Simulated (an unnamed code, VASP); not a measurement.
# TiO2 (amorphous TiO2 at 3.19 g/cm^3): VASP beside the unnamed code

Aim: how closely do two programs agree when they are given the same cell, functional and k mesh? Of the first pair: The structure shown is the start of the unnamed-code relaxation below; VASP solves that cell, so the two are compared at the walk's first step.

Method: plane waves, with VASP 6.6.1 beside it; PBE, in the unnamed code.

## (1) Set-up

The cell holds 84 atoms: 28 Ti and 56 O. Its edges and angles: a = 10.514 Å, b = 10.514 Å, c = 10.514 Å, α = 90.0°, β = 90.0°, γ = 90.0°. As first built, before any earlier steps moved the atoms or strained the cell (in the runner's words): 84 atoms (28 Ti, 56 O) placed at random at 3.19 g/cm^3, melted at 5000 K for 10 ps at fixed volume with the Morse and Coulomb pair potential with partial charges (Pedone, Malavasi, Menziani, Cormack and Segre, J. Phys. Chem. B 110, 11780 (2006)). Quenched from 5000 K to 300 K at 50 K/ps and fixed volume, held 5 ps, then minimised at fixed cell.

## (2) the unnamed code: relaxation, PBE

The unnamed code runs on its default PAW (the set named soft_2) files.

The two programs are compared at the cell with which this relaxation starts, whose forces are those of its first step.

The input, input.yaml:

```yaml
crystal:
  lattice:
    - [10.5139, 0.0, 0.0]
    - [0.0, 10.5139, 0.0]
    - [0.0, 0.0, 10.5139]
  atoms:
    - { symbol: Ti, position: [0.11922, 0.0844, 0.8952] }
    - { symbol: Ti, position: [0.91037, 0.77374, 0.08134] }
    - { symbol: Ti, position: [0.90396, 0.57263, 0.36968] }
    - { symbol: Ti, position: [0.073, 0.44474, 0.77696] }
    - { symbol: Ti, position: [0.65866, 0.10005, 0.4147] }
    - { symbol: Ti, position: [0.99883, 0.40652, 0.10544] }
    - { symbol: Ti, position: [0.87385, 0.1085, 0.11509] }
    - { symbol: Ti, position: [0.61569, 0.03832, 0.90393] }
    - { symbol: Ti, position: [0.63608, 0.4569, 0.79417] }
    - { symbol: Ti, position: [0.61768, 0.4157, 0.36068] }
    - { symbol: Ti, position: [0.166, 0.88184, 0.56411] }
    - { symbol: Ti, position: [0.4153, 0.10044, 0.64669] }
    - { symbol: Ti, position: [0.69682, 0.78602, 0.40867] }
    - { symbol: Ti, position: [0.40937, 0.08614, 0.20799] }
    - { symbol: Ti, position: [0.96768, 0.07281, 0.41015] }
    - { symbol: Ti, position: [0.59637, 0.76839, 0.10539] }
    - { symbol: Ti, position: [0.25666, 0.79187, 0.84578] }
    - { symbol: Ti, position: [0.23337, 0.61311, 0.41102] }
    - { symbol: Ti, position: [0.48672, 0.68275, 0.64813] }
    - { symbol: Ti, position: [0.69278, 0.32731, 0.05524] }
    - { symbol: Ti, position: [0.85886, 0.68843, 0.77149] }
    - { symbol: Ti, position: [0.36064, 0.42977, 0.59328] }
    - { symbol: Ti, position: [0.86065, 0.31233, 0.58886] }
    - { symbol: Ti, position: [0.32806, 0.58165, 0.08199] }
    - { symbol: Ti, position: [0.8726, 0.99432, 0.67906] }
    - { symbol: Ti, position: [0.19086, 0.29297, 0.35442] }
    - { symbol: Ti, position: [0.37159, 0.2828, 0.94309] }
    - { symbol: Ti, position: [0.17387, 0.87093, 0.24584] }
    - { symbol: O, position: [0.48261, 0.64999, 0.07032] }
    - { symbol: O, position: [0.24068, 0.42857, 0.44673] }
    - { symbol: O, position: [0.31718, 0.19021, 0.30881] }
    - { symbol: O, position: [0.02356, 0.12541, 0.02947] }
    - { symbol: O, position: [0.73902, 0.02288, 0.78775] }
    - { symbol: O, position: [0.21083, 0.81211, 0.40947] }
    - { symbol: O, position: [0.96252, 0.56504, 0.72514] }
    - { symbol: O, position: [0.85625, 0.74145, 0.36327] }
    - { symbol: O, position: [0.85269, 0.82442, 0.67415] }
    - { symbol: O, position: [0.23237, 0.2105, 0.87537] }
    - { symbol: O, position: [0.85875, 0.94078, 0.09025] }
    - { symbol: O, position: [0.37376, 0.26281, 0.6292] }
    - { symbol: O, position: [0.753, 0.70981, 0.09112] }
    - { symbol: O, position: [0.31965, 0.94158, 0.19755] }
    - { symbol: O, position: [0.16381, 0.7871, 0.70206] }
    - { symbol: O, position: [0.52601, 0.33946, 0.88784] }
    - { symbol: O, position: [0.9307, 0.74163, 0.91558] }
    - { symbol: O, position: [0.49085, 0.51497, 0.70185] }
    - { symbol: O, position: [0.2817, 0.61151, 0.24475] }
    - { symbol: O, position: [0.73773, 0.95098, 0.44038] }
    - { symbol: O, position: [0.69965, 0.1546, 0.01284] }
    - { symbol: O, position: [0.56354, 0.085, 0.27278] }
    - { symbol: O, position: [0.59317, 0.79804, 0.27245] }
    - { symbol: O, position: [0.89737, 0.42261, 0.46483] }
    - { symbol: O, position: [0.34795, 0.63828, 0.54093] }
    - { symbol: O, position: [0.53789, 0.07738, 0.53528] }
    - { symbol: O, position: [0.85325, 0.13661, 0.56373] }
    - { symbol: O, position: [0.93808, 0.53305, 0.20096] }
    - { symbol: O, position: [0.07198, 0.20697, 0.4355] }
    - { symbol: O, position: [0.48252, 0.07926, 0.80317] }
    - { symbol: O, position: [0.4118, 0.77336, 0.76924] }
    - { symbol: O, position: [0.32963, 0.42178, 0.03205] }
    - { symbol: O, position: [0.22909, 0.46222, 0.7135] }
    - { symbol: O, position: [0.11639, 0.3471, 0.21216] }
    - { symbol: O, position: [0.59618, 0.74452, 0.54022] }
    - { symbol: O, position: [0.69801, 0.62537, 0.77226] }
    - { symbol: O, position: [0.07408, 0.99948, 0.29133] }
    - { symbol: O, position: [0.28574, 0.99681, 0.60624] }
    - { symbol: O, position: [0.73546, 0.43679, 0.93736] }
    - { symbol: O, position: [0.2135, 0.94239, 0.91134] }
    - { symbol: O, position: [0.00456, 0.03744, 0.78116] }
    - { symbol: O, position: [0.72496, 0.36587, 0.6792] }
    - { symbol: O, position: [0.06596, 0.78311, 0.15229] }
    - { symbol: O, position: [0.7124, 0.55471, 0.37318] }
    - { symbol: O, position: [0.60995, 0.3774, 0.19232] }
    - { symbol: O, position: [0.58032, 0.9053, 0.00363] }
    - { symbol: O, position: [0.85246, 0.11549, 0.28748] }
    - { symbol: O, position: [0.98868, 0.31584, 0.70412] }
    - { symbol: O, position: [0.68232, 0.27046, 0.42173] }
    - { symbol: O, position: [0.06595, 0.60984, 0.42305] }
    - { symbol: O, position: [0.86147, 0.29839, 0.11084] }
    - { symbol: O, position: [0.48341, 0.43572, 0.45722] }
    - { symbol: O, position: [0.01931, 0.96072, 0.53382] }
    - { symbol: O, position: [0.04925, 0.43497, 0.9477] }
    - { symbol: O, position: [0.24899, 0.67143, 0.96166] }
    - { symbol: O, position: [0.41655, 0.16501, 0.05905] }
kpoints:
  mp_grid: { grid: [1, 1, 1] }
hamiltonian:
  xc: pbe
scf:
  occupations: { method: fixed }
output:
  forces: true
relax:
  f_tol: 0.05
  max_steps: 150
  cell: {}
```

Run with:

```console
$ dft run input.yaml --threads 4 --pin off --max-ram 8192MiB --backend cpu --events-out ev --progress --plain --runs-dir out
```

Numbers of over 12 decimals in the logs are rounded to 6 here.

The program printed:

```text
Engine: dft, aarch64-unknown-linux-gnu
Pseudopotentials: kind: paw
Pseudopotential: Ti, paw, valence charge 12, recommended cutoff 420 eV (normal), Ti.paw
Pseudopotential: O, paw, valence charge 6, recommended cutoff 420 eV (normal), O.paw
Functional definition: PBE
  parameter kappa = 0.804
  parameter beta = 0.066725
  exchange = pbe_x(kappa = kappa, mu = beta*pi^2/3)
  correlation = pbe_c(beta = beta)
Crystal: 84 atoms, lattice volume = 1162.229 Å³
Basis set: ecut = 420 eV, 22743 PW (Γ), exchange–correlation on 144×144×144 points (8 copies of the dense FFT grid, shifted against one another)
Bands: 420, of which v1, the nominal top of the filled ones, is band 336 counted from 1 (335 counted from 0)
Symmetry: 1 space group operations
Space group: P1 (ITA 1), of the structure as read, at distance tolerance 1.1e-4 Å
k-points: 1
Non-local potential: Ti, projectors of the file, l = 0: 3, l = 1: 2, l = 2: 3, l = 3: 1
Non-local potential: O, projectors of the file, l = 0: 2, l = 1: 2, l = 2: 1
PAW form: soft (Blöchl's): semilocal exchange-correlation on the pseudo side does not see the compensation charge
PAW one-centre angular grid: Ti, 590 points (default); XC on 64 Gauss nodes
PAW one-centre angular grid: O, 110 points (default); XC on 64 Gauss nodes
Initial density: superposition of atomic densities (neutral atoms: chi_scale 0, normalization atom), corrected by the library's trained network
Initial wavefunctions: pseudopotential atomic-orbital guess
Functional: x = pbe(κ = 0.804, μ = 0.219515), c = pbe(β = 0.066725)
SCF iter   1: F=—  HF=-101873.405419 eV  |F-HF|=—  |Δ(HF+E_count)|=         —  Δρ=4.18e-3  dr2=2.06e-1  ethr=1.77e-3  ⟨swp⟩=4.0  Hψ=1283  notcnv=0  defer=82
preconditioner: auto → Resta (q_TF=auto, 2.490 Å⁻¹)  ε∞=6.2  [insulator: Δε(μ)=2.558 eV  Ē_g=10.092 eV  n_scr=304 (ndim 8)  ℏωp=23.1 eV  f_vac=0.153  ε∞_Penn≈6.2]
SCF iter   2: F=—  HF=-101873.387541 eV  |F-HF|=—  |Δ(HF+E_count)|=   1.79e-2  Δρ=2.14e-3  dr2=3.51e-2  ethr=3.07e-5  ⟨swp⟩=3.0  Hψ=609  notcnv=0  defer=82
SCF iter   3: F=—  HF=-101873.389991 eV  |F-HF|=—  |Δ(HF+E_count)|=   2.45e-3  Δρ=1.05e-3  dr2=1.36e-2  ethr=5.22e-6  ⟨swp⟩=3.0  Hψ=545  notcnv=0  defer=82
SCF iter   4: F=—  HF=-101873.391589 eV  |F-HF|=—  |Δ(HF+E_count)|=   1.60e-3  Δρ=3.84e-4  dr2=2.50e-3  ethr=2.02e-6  ⟨swp⟩=2.0  Hψ=515  notcnv=0  defer=82
SCF iter   5: F=—  HF=-101873.391753 eV  |F-HF|=—  |Δ(HF+E_count)|=   1.64e-4  Δρ=1.90e-4  dr2=5.02e-4  ethr=3.72e-7  ⟨swp⟩=2.0  Hψ=515  notcnv=0  defer=82
SCF iter   6: F=—  HF=-101873.391930 eV  |F-HF|=—  |Δ(HF+E_count)|=   1.77e-4  Δρ=1.15e-4  dr2=1.69e-4  ethr=7.48e-8  ⟨swp⟩=2.0  Hψ=532  notcnv=0  defer=79
SCF iter   7: F=—  HF=-101873.391976 eV  |F-HF|=—  |Δ(HF+E_count)|=   4.54e-5  Δρ=4.06e-5  dr2=2.25e-5  ethr=2.52e-8  ⟨swp⟩=2.0  Hψ=532  notcnv=0  defer=76
SCF iter   8: F=—  HF=-101873.394286 eV  |F-HF|=—  |Δ(HF+E_count)|=   2.31e-3  Δρ=2.36e-5  dr2=7.06e-6  ethr=3.35e-9  ⟨swp⟩=2.0  Hψ=756  notcnv=0  defer=77
SCF iter   9: F=—  HF=-101873.394289 eV  |F-HF|=—  |Δ(HF+E_count)|=   2.93e-6  Δρ=1.04e-5  dr2=1.49e-6  ethr=1.05e-9  ⟨swp⟩=2.0  Hψ=538  notcnv=0  defer=77
SCF iter  10: F=—  HF=-101873.394289 eV  |F-HF|=—  |Δ(HF+E_count)|=   6.09e-7  Δρ=4.70e-6  dr2=3.31e-7  ethr=2.21e-10  ⟨swp⟩=2.0  Hψ=583  notcnv=0  defer=77
SCF iter  11: F=-101873.394289 eV  HF=-101873.394289 eV  |F-HF|=3.22e-8  |Δ(HF+E_count)|=   1.41e-7  Δρ=2.33e-6  dr2=7.72e-8  ethr=1.49e-11  ⟨swp⟩=4.0  Hψ=1263  notcnv=0
SCF 1 converged in 11 iterations: F = -101873.394289 eV  dr2 = 7.72e-8
  greatest PAW one-centre occupation: 0.999 electrons in one spin orbital (limit 2), on the Ti atom at site 8 (counted from 0), in its partial waves of l = 0
relax step   1: F+E_penalty+E_count = -101873.39428948 eV  Δ(F+E_penalty+E_count) = +0.000e0 eV  max|allowed force component| = 1.330e0 eV/Å  Δτ_max = 0.0000 Å  P = +9.376 GPa  Ω = 1162.229 Å³  (11 SCF iters, dr2 threshold 1.00e-7 eV, accepted)
Crystal: 84 atoms, lattice volume = 1200.935 Å³
Basis set: ecut = 420 eV, 23433 PW (Γ), exchange–correlation on 144×144×144 points (8 copies of the dense FFT grid, shifted against one another)
Initial density: handed on by an earlier stage of this run
Initial wavefunctions: those handed on with the density
iter 1 solved again at ethr=1.12e-4 eV; its pass at ethr=3.10e-3 eV (dr2=7.53e-1 eV) is discarded
SCF iter   1: F=—  HF=-101876.138593 eV  |F-HF|=—  |Δ(HF+E_count)|=         —  Δρ=9.14e-3  dr2=7.54e-1  ethr=1.12e-4  ⟨swp⟩=1.0  Hψ=1751  notcnv=0  defer=79
preconditioner: auto → Resta (q_TF=auto, 2.477 Å⁻¹)  ε∞=6.3  [insulator: Δε(μ)=2.602 eV  Ē_g=9.855 eV  n_scr=304 (ndim 8)  ℏωp=22.7 eV  f_vac=0.174  ε∞_Penn≈6.3]
SCF iter   2: F=—  HF=-101876.011964 eV  |F-HF|=—  |Δ(HF+E_count)|=   1.27e-1  Δρ=4.40e-3  dr2=1.95e-1  ethr=1.12e-4  ⟨swp⟩=2.0  Hψ=527  notcnv=0  defer=82
[...]
atom  62  O      0.00054730     0.00232492    -0.00010075
  atom  63  O      0.01161762     0.00466960    -0.01633418
  atom  64  O      0.00790365    -0.00508018    -0.00401063
  atom  65  O      0.00778804    -0.00742170     0.00162947
  atom  66  O     -0.00597539    -0.00382235     0.00287586
  atom  67  O      0.00736263    -0.00052650     0.00696241
  atom  68  O     -0.00331575    -0.00015898    -0.00164727
  atom  69  O     -0.00470287     0.00108910    -0.00140202
  atom  70  O      0.00666645    -0.00416051    -0.01377522
  atom  71  O      0.01123264    -0.00614633    -0.00171063
  atom  72  O      0.00767457     0.00353198    -0.00126824
  atom  73  O      0.00074155     0.00201062     0.02047690
  atom  74  O     -0.00553185     0.00534395     0.00249965
  atom  75  O     -0.00272726    -0.00524270     0.01693111
  atom  76  O     -0.00839358    -0.00266258    -0.00774632
  atom  77  O     -0.00153098     0.00044445    -0.00394985
  atom  78  O      0.01640061     0.00049784    -0.00738230
  atom  79  O      0.00231195     0.00557030    -0.00160988
  atom  80  O      0.00075571     0.00234905     0.00177003
  atom  81  O      0.01456677    -0.00758314    -0.00114720
  atom  82  O      0.00281170     0.00040299     0.00314835
  atom  83  O     -0.00366796     0.00350713    -0.00343013
  atom  84  O     -0.00052543    -0.00284677     0.00755100
  max |Σ_I F_I| component: 4.62e-5 eV/Å
--- Stress (GPa, compression-positive) ---
       -0.027559       0.002988       0.020220
        0.002988      -0.041026       0.000414
        0.020220       0.000414      -0.021691
  P = ⅓ Tr σ = -0.0301 GPa (-0.301 kbar)
--- Relaxed structure (21 steps of the walk, 19 accepted, 4 SCFs on fresh bases) ---
  F+E_penalty+E_count = -101877.45430721 eV   max|allowed force component| = 2.469e-2 eV/Å   (the final SCF, on the basis selected at the relaxed cell)
  cell:  # Å, volume = 1211.6035 Å³
    - [10.425330, -0.067891, -0.178186]
    - [-0.067891, 11.176247, -0.058354]
    - [-0.178186, -0.058354, 10.402370]
  atoms:
    - { symbol: Ti, position: [0.118801, 0.078760, 0.892738] }
    - { symbol: Ti, position: [0.905587, 0.800357, 0.066237] }
    - { symbol: Ti, position: [0.893311, 0.565052, 0.367792] }
    - { symbol: Ti, position: [0.059249, 0.446454, 0.770740] }
    - { symbol: Ti, position: [0.674030, 0.105908, 0.433341] }
    - { symbol: Ti, position: [0.985410, 0.404960, 0.103270] }
    - { symbol: Ti, position: [0.868540, 0.109523, 0.101725] }
    - { symbol: Ti, position: [0.619927, 0.024788, 0.901771] }
    - { symbol: Ti, position: [0.643612, 0.454976, 0.798681] }
    - { symbol: Ti, position: [0.614285, 0.399693, 0.357868] }
    - { symbol: Ti, position: [0.171457, 0.889172, 0.556370] }
    - { symbol: Ti, position: [0.414384, 0.115837, 0.652003] }
    - { symbol: Ti, position: [0.699309, 0.796765, 0.427689] }
    - { symbol: Ti, position: [0.412138, 0.097211, 0.220285] }
    - { symbol: Ti, position: [0.982359, 0.083006, 0.414142] }
    - { symbol: Ti, position: [0.599263, 0.771662, 0.112661] }
    - { symbol: Ti, position: [0.263699, 0.799827, 0.838958] }
    - { symbol: Ti, position: [0.231740, 0.611680, 0.405734] }
    - { symbol: Ti, position: [0.493607, 0.666120, 0.663683] }
    - { symbol: Ti, position: [0.675325, 0.321002, 0.037968] }
    - { symbol: Ti, position: [0.849817, 0.686416, 0.761644] }
    - { symbol: Ti, position: [0.357332, 0.431319, 0.596198] }
    - { symbol: Ti, position: [0.853767, 0.314587, 0.576916] }
    - { symbol: Ti, position: [0.326549, 0.583834, 0.068967] }
    - { symbol: Ti, position: [0.862462, 0.981152, 0.662665] }
    - { symbol: Ti, position: [0.191656, 0.298172, 0.348599] }
    - { symbol: Ti, position: [0.371623, 0.283346, 0.943848] }
    - { symbol: Ti, position: [0.186605, 0.880977, 0.254427] }
    - { symbol: O, position: [0.486085, 0.647400, 0.072815] }
    - { symbol: O, position: [0.239476, 0.434678, 0.437235] }
    - { symbol: O, position: [0.323598, 0.194262, 0.325641] }
    - { symbol: O, position: [0.030242, 0.115925, 0.038051] }
    - { symbol: O, position: [0.728183, -0.00107736, 0.773352] }
    - { symbol: O, position: [0.228073, 0.802408, 0.411353] }
    - { symbol: O, position: [0.955825, 0.569481, 0.714582] }
    - { symbol: O, position: [0.846898, 0.725058, 0.389758] }
    - { symbol: O, position: [0.851172, 0.814142, 0.658656] }
    - { symbol: O, position: [0.228668, 0.206393, 0.865439] }
    - { symbol: O, position: [0.842586, 0.949913, 0.055013] }
    - { symbol: O, position: [0.369069, 0.270220, 0.638207] }
    - { symbol: O, position: [0.759669, 0.716413, 0.103625] }
    - { symbol: O, position: [0.333283, 0.950606, 0.194312] }
    - { symbol: O, position: [0.162178, 0.790589, 0.691456] }
    - { symbol: O, position: [0.543140, 0.327623, 0.896449] }
    - { symbol: O, position: [0.929992, 0.746987, 0.906467] }
    - { symbol: O, position: [0.478475, 0.501790, 0.721784] }
    - { symbol: O, position: [0.269705, 0.609222, 0.232066] }
    - { symbol: O, position: [0.743623, 0.952146, 0.476085] }
    - { symbol: O, position: [0.700514, 0.144217, 0.00693463] }
    - { symbol: O, position: [0.576156, 0.086519, 0.284704] }
    - { symbol: O, position: [0.596807, 0.811416, 0.281795] }
    - { symbol: O, position: [0.910719, 0.428719, 0.474478] }
[...]
- { symbol: O, position: [0.709007, 0.273486, 0.429519] }
    - { symbol: O, position: [0.067953, 0.612210, 0.425148] }
    - { symbol: O, position: [0.854497, 0.289465, 0.104376] }
    - { symbol: O, position: [0.484646, 0.420794, 0.461475] }
    - { symbol: O, position: [0.011967, 0.956507, 0.535450] }
    - { symbol: O, position: [0.046093, 0.444877, 0.948889] }
    - { symbol: O, position: [0.241100, 0.678424, 0.951618] }
    - { symbol: O, position: [0.409783, 0.178928, 0.069325] }
```

It took 5.3 min on 4 threads of Arm Neoverse V2, shared host; peak memory 1.5 GiB.

The column dr2 measures how far the density is from self-consistency, as an energy; F and HF (Harris–Foulkes) agree once it is small.

(Continued in part 2 of 2.)

[Lines on the potential files, build, host, timing and source positions are cut from VASP's logs without a mark.]

[Logs are printed without paths, hosts, clocks, repeated set-up lines and the standing remarks that a program may print on its own settings, such as how far it seeks lower states.]

[Hosts, paths, dates, database ids (printed as entryN), source tags and the programs' standing remarks are cut or masked in the printed files.]

[VASP runs that did not converge can be left out without a line of their own.]
